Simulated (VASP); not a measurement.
## Ag3IO: electronic free energy of the static lattice less the lowest against volume, fitted and tested on a withheld row

System: Ag3IO, 1 I, 3 Ag and 1 O in the cell. It takes the structure of a Materials Project entry for Ag3SI (space group 1 there), with some of its atoms replaced by other elements, volume scaled by an estimate. From the study “Ag3IO with LAK: from relaxation to properties”.

Method: LAK; plane waves and PAW (I, Ag, O); invented cell; LAK; plane waves and PAW (I, Ag, O); invented cell (VASP 6.6.1). Settings shared by all rows: PAW datasets (I, Ag, O), PAW release PBE 64, 6×6×6 k-mesh, ENCUT 520 eV, ISMEAR -1, SIGMA 0.05 eV. Spin-orbit coupling is left out, and with elements this heavy it would split and shift bands near the Fermi level. All values are for a static lattice at zero temperature.

Each row is one run; the cell is scaled evenly and the fractional positions agree within 0.0002.

The table, with one value held back:

| volume (Å³/atom) | electronic free energy of the static lattice less the lowest (meV/atom) |
| --- | --- |
| 20.025 | 16.53 |
| 20.451 | ? |
| 20.877 | 1.90 |
| 21.303 | 0.00 |
| 21.729 | 1.19 |

**Question.** Fit the rows given and predict the electronic free energy of the static lattice less the lowest at volume = 20.451 Å³/atom.

**Law.** Energy against volume follows the Birch–Murnaghan form, which is a polynomial in the Eulerian strain: second order (which fixes B′ at 4), a parabola in t = (V/20.877)^(−2/3) − 1. In symbols, E = c0 + c1 t + c2 t², with electronic free energy of the static lattice less the lowest in meV/atom.

**Fit.** Least squares on 4 rows gives c0 = 1.9108, c1 = 264.702 and c2 = 9026.71.

| volume (Å³/atom) | t | computed | fit | computed − fit |
| --- | --- | --- | --- | --- |
| 20.025 | 0.028167 | 16.53 | 16.528 | 0.002 |
| 20.877 | 0 | 1.90 | 1.911 | -0.011 |
| 21.303 | -0.013376 | 0.00 | -0.015 | 0.015 |
| 21.729 | -0.026314 | 1.19 | 1.196 | -0.006 |

The slope vanishes at t = -0.01466, so the minimum lies at V = 20.877 × (1 + t)^(−3/2) = 21.34 Å³/atom. There B = V d²E/dV² = (4/9)(1 + t)² (d²E/dt²) / V = 58.5 GPa.

Shape and fractional positions are held, so this modulus can lie above that of a cell free to relax.

**Prediction.** At volume = 20.451 Å³/atom, t = 0.013839, so the law predicts 7.303 meV/atom. The computed value is 7.27 meV/atom, 0.033 below the prediction. The row lies between fitted rows, so this is an interpolation.

Measured cost of this study's runs, whether or not they are used above (VASP, SCF, Ag3IO, 5 atoms, k-mesh 6×6×6, cutoff 520 eV): 5 runs, 3.3 to 3.7 min each, on 2 MPI ranks of Intel Xeon 6975P-C (Granite Rapids), shared host.

[Hosts, paths, dates, database ids (printed as entryN), source tags and the programs' standing remarks are cut or masked in the printed files.]

[A measured line is paired with the nearest computed mode of its activity, which favours agreement.]

[In band tables of VASP the shares of atoms and orbitals are scaled to a sum of 1 inside the atoms' spheres.]
